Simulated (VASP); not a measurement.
# NbB2 (P6/mmm) in VASP: notebook, part 2 of 2

VASP 6.6.1.

## Step 3: Relaxation of cell and atoms, PBEsol, target pressure 1 GPa, at which the enthalpy is minimised

This run uses another cell than the first one, of 9.01 Å³/atom.

Input file INCAR:

```
SYSTEM = NbB2
PREC     = Accurate       ! precision mode
ENCUT    = 600            ! plane-wave cutoff, eV
EDIFF    = 1E-6           ! SCF threshold, eV
ISMEAR   = 0              ! smearing method
SIGMA    = 0.1            ! smearing width, eV
LREAL    = .False.        ! projectors in reciprocal space
LASPH    = .True.         ! aspherical terms in the spheres
NELM     = 60             ! most SCF steps
ALGO     = Normal         ! electronic algorithm
ISIF     = 3              ! what is computed and relaxed
LWAVE    = .False.        ! write WAVECAR
LCHARG   = .False.        ! write CHGCAR
GGA      = PS             ! functional
IBRION   = 2              ! ionic algorithm
NSW      = 70             ! ionic steps
EDIFFG   = -0.008         ! ionic threshold
PSTRESS  = 10.0
```

Input file KPOINTS:

```
Automatic mesh
0
Gamma
  15 15 12
  0 0 0
```

Input file POSCAR:

```
NbB2
1.0
    3.0843457561      0.0000000000      0.0000000000
   -1.5421728780      2.6711217789      0.0000000000
    0.0000000000      0.0000000000      3.2808020434
Nb B
1 2
Direct
    0.0000000000      0.0000000000      0.0000000000
    0.3333333333      0.6666666667      0.5000000000
    0.6666666667      0.3333333333      0.5000000000
```

Potentials or basis: VASP PAW PBE potentials, release 64 (Nb_sv, B).

The run is started by

```console
$ cat potpaw_PBE.64/Nb_sv/POTCAR potpaw_PBE.64/B/POTCAR > POTCAR
$ mpirun -np 1 vasp_std > vasp.out
```

OUTCAR:

```text
SYSTEM = NbB2
   PREC = Accurate
   ENCUT = 600
   EDIFF = 1E-6
   ISMEAR = 0
   LREAL = .False.
   LASPH = .True.
   NELM = 60
   ISIF = 3
   GGA = PS
   IBRION = 2
   NSW = 70
   EDIFFG = -0.008
   PSTRESS = 10.0

 ion  position               nearest neighbor table
   1  0.000  0.000  0.000-   2 2.42   3 2.42   2 2.42   3 2.42   3 2.42   3 2.42   2 2.42   2 2.42
                             3 2.42   3 2.42   2 2.42   2 2.42
   2  0.333  0.667  0.500-   3 1.78   3 1.78   3 1.78   1 2.42   1 2.42   1 2.42   1 2.42   1 2.42
                             1 2.42
   3  0.667  0.333  0.500-   2 1.78   2 1.78   2 1.78   1 2.42   1 2.42   1 2.42   1 2.42   1 2.42
                             1 2.42

  LATTYP: Found a hexagonal cell.
 ALAT       =     3.0843457561
 C/A-ratio  =     1.0636946383

  Lattice vectors:

 A1 = (   3.0843457561,   0.0000000000,   0.0000000000)
 A2 = (  -1.5421728780,   2.6711217789,   0.0000000000)
 A3 = (   0.0000000000,   0.0000000000,   3.2808020434)

Analysis of symmetry for initial positions (statically):
=====================================================================
 Subroutine PRICEL returns:
 Original cell was already a primitive cell.

 Routine SETGRP: Setting up the symmetry group for a
 hexagonal supercell.

 Subroutine GETGRP returns: Found 24 space group operations
 (whereof 24 operations were pure point group operations)
 out of a pool of 24 trial point group operations.

The static configuration has the point symmetry D_6h.

Analysis of symmetry for dynamics (positions and initial velocities):
=====================================================================
 Subroutine PRICEL returns:
 Original cell was already a primitive cell.

 Routine SETGRP: Setting up the symmetry group for a
 hexagonal supercell.

 Subroutine GETGRP returns: Found 24 space group operations
 (whereof 24 operations were pure point group operations)
 out of a pool of 24 trial point group operations.

The dynamic configuration has the point symmetry D_6h.

 Subroutine INISYM returns: Found 24 space group operations
 (whereof 24 operations are pure point group operations),
 and found     1 'primitive' translations

----------------------------------------------------------------------------------------

                                     Primitive cell

  volume of cell :      27.0294

  direct lattice vectors                    reciprocal lattice vectors
     3.084345756  0.000000000  0.000000000     0.324217866  0.187187272  0.000000000
    -1.542172878  2.671121779  0.000000000     0.000000000  0.374374545  0.000000000
     0.000000000  0.000000000  3.280802043     0.000000000  0.000000000  0.304803517

  length of vectors
     3.084345756  3.084345756  3.280802043     0.374374545  0.374374545  0.304803517

  position of ions in fractional coordinates (direct lattice)
     0.000000000  0.000000000  0.000000000
     0.333333333  0.666666667  0.500000000
     0.666666667  0.333333333  0.500000000

  ion indices of the primitive-cell ions
   primitive index   ion index
                 1           1
                 2           2
                 3           3

----------------------------------------------------------------------------------------

 KPOINTS: Automatic mesh

Automatic generation of k-mesh.
[... 59 lines left out ...]
   ICHARG =      2    charge: 1-file 2-atom 10-const
   ISPIN  =      1    spin polarized calculation?
   LNONCOLLINEAR =      F non collinear calculations
   LSORBIT =      F    spin-orbit coupling
   LASPH  =      T    aspherical Exc in radial PAW
   ENCUT  =  600.0 eV  44.10 Ry    6.64 a.u.   6.16  6.16  6.55*2*pi/ulx,y,z
   NELM   =     60;   NELMIN=  2; NELMDL= -5     # of ELM steps
   EDIFF  = 0.1E-05   stopping-criterion for ELM
   LREAL  =      F    real-space projection
   EDIFFG = -.8E-02   stopping-criterion for IOM
   NSW    =     70    number of steps for IOM
   IBRION =      2    ionic relax: 0-MD 1-quasi-New 2-CG
   NFREE  =      1    steps in history (QN), initial steepest desc. (CG)
   ISIF   =      3    stress and relaxation
   ISYM   =      2    0-nonsym 1-usesym 2-fastsym
   POTIM  = 0.5000    time-step for ionic-motion
   TEBEG  =    0.0;   TEEND  =   0.0 temperature during run
   PSTRESS=   10.0 pullay stress
   NELECT =      19.0000    total number of electrons
   NUPDOWN=      -1.0000    fix difference up-down
   EMIN   =  10.00;   EMAX   =-10.00  energy-range for DOS
   EFERMI =   0.00;   METHOD = LEGACY
   ISMEAR =     0;   SIGMA  =   0.10  broadening in eV -4-tet -1-fermi 0-gaus
   EFERMI_NEDOS =   21; number of points for ismear=-14 and -15
   IALGO  =     38    algorithm
   IMIX   =      4    mixing-type and parameters
     AMIX     =   0.40;   BMIX     =  1.00
     AMIX_MAG =   1.60;   BMIX_MAG =  1.00
  volume/ion in A,a.u.               =       9.01        60.80
  Fermi-wavevector in a.u.,A,eV,Ry     =   1.455617  2.750717 28.828306  2.118821
  Thomas-Fermi vector in A             =   2.572631
   LORBIT       =      0    0 simple, 1 ext, 2 COOP (PROOUT), +10 PAW based schemes
   GGA     = PS    functional components
   LHFCALC =     F    Hartree Fock is set to
   AEXX    =    0.0000 exact exchange contribution
   IVDW    =     0    specifies the selected vdW correction
   LEPSILON=     F    determine dielectric tensor
   LRPA    =     F    only Hartree local field effects (RPA)
 conjugate gradient relaxation of ions
 non-spin polarized calculation
 Gauss-broadening in eV      SIGMA  =   0.10
  energy-cutoff  :      600.00
  volume of cell :       27.03
 maximum number of plane-waves:       925
 NGX is ok and might be reduce to    28
   NGX = 13   NGY = 13   NGZ = 13

--------------------------------------- Ionic step        1  -------------------------------------------

 number of electron      19.0000001 magnetization

 Free energy of the ion-electron system (eV)
  ---------------------------------------------------
  ext. energy  EPLUGINS =         0.00000000
  ---------------------------------------------------
  free energy    TOTEN  =       -27.40760931 eV

  energy without entropy =      -27.40318766  energy(sigma->0) =      -27.40539848

------------------------ aborting loop because EDIFF is reached ----------------------------------------

  FORCE on cell =-STRESS in cart. coord.  units (eV):
  Direction    XX          YY          ZZ          XY          YZ          ZX
  --------------------------------------------------------------------------------------
  -------------------------------------------------------------------------------------
  Total        0.5097492      0.5097492      0.4228387      0.0000000      0.0000000      0.0000000
  in kB       30.2155388     30.2155388     25.0638956      0.0000000      0.0000000      0.0000000
  external PRESSURE =      18.4983244 kB  Pullay stress =      10.0000000 kB
[... 65 lines left out ...]
--------------------------------------- Ionic step        3  -------------------------------------------

 number of electron      19.0000001 magnetization

 Free energy of the ion-electron system (eV)
  ---------------------------------------------------
  ext. energy  EPLUGINS =         0.00000000
  ---------------------------------------------------
  free energy    TOTEN  =       -27.40953445 eV

  energy without entropy =      -27.40504153  energy(sigma->0) =      -27.40728799

 E-fermi :  12.7031     XC(G=0): -13.2578

 val. band max:       12.6807933083   @ k =   0.2667   0.2000   0.2500
 cond. band min:      12.7059879057   @ k =   0.3333   0.0667   0.1667
 fundamental gap:      0.0251945974
 Fermi energy:        12.7031275474

 k-point     1 :       0.0000    0.0000    0.0000
  band No.  band energies     occupation
      1     -42.9395      2.00000
      2     -19.1511      2.00000
      3     -18.6955      2.00000
      4     -18.6955      2.00000
      5      -1.6908      2.00000
      6       8.2654      2.00000
      7       8.2654      2.00000
      8       8.3141      2.00000
      9       9.5746      2.00000
     10      13.9770      0.00000
     11      13.9770      0.00000
     12      15.9399      0.00000
     13      15.9399      0.00000
[... 354 lines left out ...]
  band No.  band energies     occupation
      1     -42.8381      2.00000
      2     -19.3851      2.00000
      3     -19.0521      2.00000
      4     -19.0045      2.00000
      5       2.7326      2.00000
      6       3.0928      2.00000
      7       5.6129      2.00000
      8       7.9669      2.00000
      9      10.3317      2.00000
     10      10.8902      2.00000
     11      13.7265      0.00000
     12      14.8778      0.00000
     13      18.0213      0.00000

 [... further k-points ...]

------------------------ aborting loop because EDIFF is reached ----------------------------------------

  FORCE on cell =-STRESS in cart. coord.  units (eV):
  Direction    XX          YY          ZZ          XY          YZ          ZX
  --------------------------------------------------------------------------------------
  -------------------------------------------------------------------------------------
  Total        0.1777302      0.1777302      0.1467181      0.0000000      0.0000000      0.0000000
  in kB       10.4730256     10.4730256      8.6455879      0.0000000      0.0000000      0.0000000
  external PRESSURE =      -0.1361203 kB  Pullay stress =      10.0000000 kB
[... 22 lines left out ...]
  energy  without entropy=      -27.4050415315  energy(sigma->0) =      -27.40728799

  enthalpy is  TOTEN    =       -27.2398316207 eV   P V=        0.1697028281

 reached required accuracy - stopping structural energy minimisation
```

It took 6 min on 1 thread of AMD EPYC 7R43 (Zen 3), shared host; peak memory 0.19 GiB.

What came out:

| Property | Result |
| --- | --- |
| Free energy | -27.4095 eV |
| Relaxed volume | 9.06 Å³/atom |
| Relaxed cell | a = 3.091 Å, b = 3.091 Å, c = 3.286 Å, α = 90.00°, β = 90.00°, γ = 120.00° |
| Space group after relaxing (to 0.1 Å) | P6/mmm (No. 191) |
| Energy change on relaxing (the run minimises the enthalpy) | -0.6 meV/atom |
| Ionic steps | 3 |
| Pressure after relaxing | 1.0 GPa |
| Band gap on the k mesh | zero (an odd number of electrons rules out a gap without spin polarisation) |

The path:
| step | energy change (eV) | largest force (eV/Å) | pressure (GPa) | volume (Å³) |
| --- | --- | --- | --- | --- |
| 1 | 0.0000 | 0.0000 | 2.85 | 27.03 |
| 2 | -0.0013 | 0.0000 | -1.76 | 27.44 |
| 3 | -0.0019 | 0.0000 | 0.99 | 27.19 |

Final structure:
```xyz
3
Lattice="3.0910 0.0000 0.0000 -1.5455 2.6769 0.0000 0.0000 0.0000 3.2861" Properties=species:S:1:pos:R:3 pbc="T T T"
Nb    0.0000    0.0000    0.0000
B     0.0000    1.7846    1.6430
B     1.5455    0.8923    1.6430
```

Caveat: the cell is relaxed towards a set pressure, so the run minimises the enthalpy, not the energy; the PAW data sets were made with another functional, which shifts forces and pressure a little; an odd number of electrons without spin polarisation forces a metal; a magnetic or distorted state may lie lower.

## Step 4: Relaxation of cell and atoms, PBEsol, target pressure -1 GPa, at which the enthalpy is minimised

This run uses another cell than the first one, of 9.19 Å³/atom.

Input file INCAR:

```
ALGO     = Normal         # electronic algorithm
EDIFF    = 1E-7           # SCF threshold, eV
EDIFFG   = -0.008         # ionic threshold
ENCUT    = 600            # plane-wave cutoff, eV
GGA      = PS             # functional
IBRION   = 2              # ionic algorithm
ISIF     = 3              # what is computed and relaxed
ISMEAR   = 0              # smearing method
LASPH    = T              # aspherical terms in the spheres
LCHARG   = F              # write CHGCAR
LREAL    = F              # projectors in reciprocal space
LWAVE    = F              # write WAVECAR
NELM     = 60             # most SCF steps
NSW      = 70             # ionic steps
PREC     = Accurate       # precision mode
PSTRESS  = -10.0        
SIGMA    = 0.1            # smearing width, eV
```

Input file KPOINTS:

```
k-points
0
Gamma
  15 15 12
```

Input file POSCAR:

```
NbB2
1.0
    3.1045709020      0.0000000000      0.0000000000
   -1.5522854510      2.6886372690      0.0000000000
    0.0000000000      0.0000000000      3.3023154225
Nb B
1 2
Direct
    0.0000000000      0.0000000000      0.0000000000
    0.3333333333      0.6666666667      0.5000000000
    0.6666666667      0.3333333333      0.5000000000
```

The run is started by

```console
$ cat potpaw_PBE.64/Nb_sv/POTCAR potpaw_PBE.64/B/POTCAR > POTCAR
$ mpirun -np 1 vasp_std > vasp.out
```

Run time: 5.4 min. Hardware: 1 thread of AMD EPYC 7R43 (Zen 3), shared host; peak memory 0.19 GiB.

The run converged. Its results:

| Quantity | Value |
| --- | --- |
| Free energy | -27.4099 eV |
| Relaxed volume | 9.12 Å³/atom |
| Relaxed cell | a = 3.097 Å, b = 3.097 Å, c = 3.295 Å, α = 90.00°, β = 90.00°, γ = 120.00° |
| Space group after relaxing (to 0.1 Å) | P6/mmm (No. 191) |
| Energy change on relaxing (the run minimises the enthalpy) | -0.8 meV/atom |
| Ionic steps | 3 |
| Pressure after relaxing | -1.0 GPa |
| Band gap on the k mesh | zero (an odd number of electrons rules out a gap without spin polarisation) |

Stress tensor (GPa, compression positive):
```
-0.94  0.00  0.00
 0.00 -0.94  0.00
 0.00  0.00 -1.12
```

The path:
```tsv
step	energy change (eV)	largest force (eV/Å)	pressure (GPa)	volume (Å³)
1	0.0000	0.0000	-3.09	27.56
2	-0.0015	0.0000	2.16	27.09
3	-0.0025	0.0000	-1.00	27.37
```

Final structure:
```
CELL_PARAMETERS angstrom
3.09723 0.00000 0.00000
-1.54862 2.68228 0.00000
0.00000 0.00000 3.29453
ATOMIC_POSITIONS crystal
Nb 0.00000 0.00000 0.00000
B 0.33333 0.66667 0.50000
B 0.66667 0.33333 0.50000
```

Levels at points of the mesh, in eV from the Fermi level:
```csv
k point,band 7,band 8,band 9,band 10,band 11,band 12
"(0.00, 0.00, 0.00)",-4.40,-4.36,-3.12,1.26,1.26,3.21
"(0.00, 0.00, 0.50)",-2.01,-2.01,-1.85,-1.85,-1.21,-1.21
```

Caveat: the cell is relaxed towards a set pressure, so the run minimises the enthalpy, not the energy; the PAW data sets were made with another functional, which shifts forces and pressure a little; an odd number of electrons without spin polarisation forces a metal; a magnetic or distorted state may lie lower.

## Step 5: Summary

```csv
cell,gap on the mesh (eV),pressure (GPa)
"relaxed to 12 GPa from a = 3.057, b = 3.057, c = 3.249 Å, angles 90.0, 90.0, 120.0°, 3 atoms",none,12.0
"relaxed to 1 GPa from a = 3.084, b = 3.084, c = 3.281 Å, angles 90.0, 90.0, 120.0°, 3 atoms",none,1.0
"relaxed to -1 GPa from a = 3.105, b = 3.105, c = 3.302 Å, angles 90.0, 90.0, 120.0°, 3 atoms",none,-1.0
```

Alike in all rows: task relaxation of cell and atoms; level PBEsol; potentials or basis VASP PAW PBE potentials, release 64 (Nb_sv, B); no spin polarisation; k mesh 15 × 15 × 12; cutoff (eV) 600; smearing gaussian 0.1 eV.

Caveats: the cell is relaxed towards a set pressure, so the run minimises the enthalpy, not the energy; the PAW data sets were made with another functional, which shifts forces and pressure a little; an odd number of electrons without spin polarisation forces a metal; a magnetic or distorted state may lie lower.

Total energies depend on the potentials used, so only differences within one code and one set of settings carry meaning.

The gap in the log of VASP goes by the Fermi energy; the results here count the filled bands.